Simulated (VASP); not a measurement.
Sr (fcc): the cohesive energy from VASP (plane waves, PAW) at several levels of theory. Atoms are spin-polarised in a large box without symmetry, with the spin fixed by Hund's rule, and may not be in the lowest state of each functional; no zero-point energy is added.

```json
[
 {"level": "PBEsol", "cohesive energy (eV/atom)": "1.81", "error against measurement": "+4.6 %"},
 {"level": "revPBE", "cohesive energy (eV/atom)": "1.44", "error against measurement": "-16.6 %"}
]
```

Measured: 1.73 eV/atom at 0 K (as given by Daniel Mejia-Rodriguez et al., Physical Review B (2018), arXiv:1807.09216; static lattice: zero-point vibration energy added).

The cell of the PBEsol run:

```
CELL_PARAMETERS angstrom
      0.00000     2.95731     2.95731
      2.95731     0.00000     2.95731
      2.95731     2.95731     0.00000
ATOMIC_POSITIONS crystal
  Sr 0.00000 0.00000 0.00000
```

Only levels that ran to the end are used. Left out are those held back, those with too coarse a band path, GW runs whose mesh misses a band edge, hybrids' fits of cells that aren't cubic and levels without matching references; a question may draw on a part of the rest.

The compound is Sr in the fcc structure.
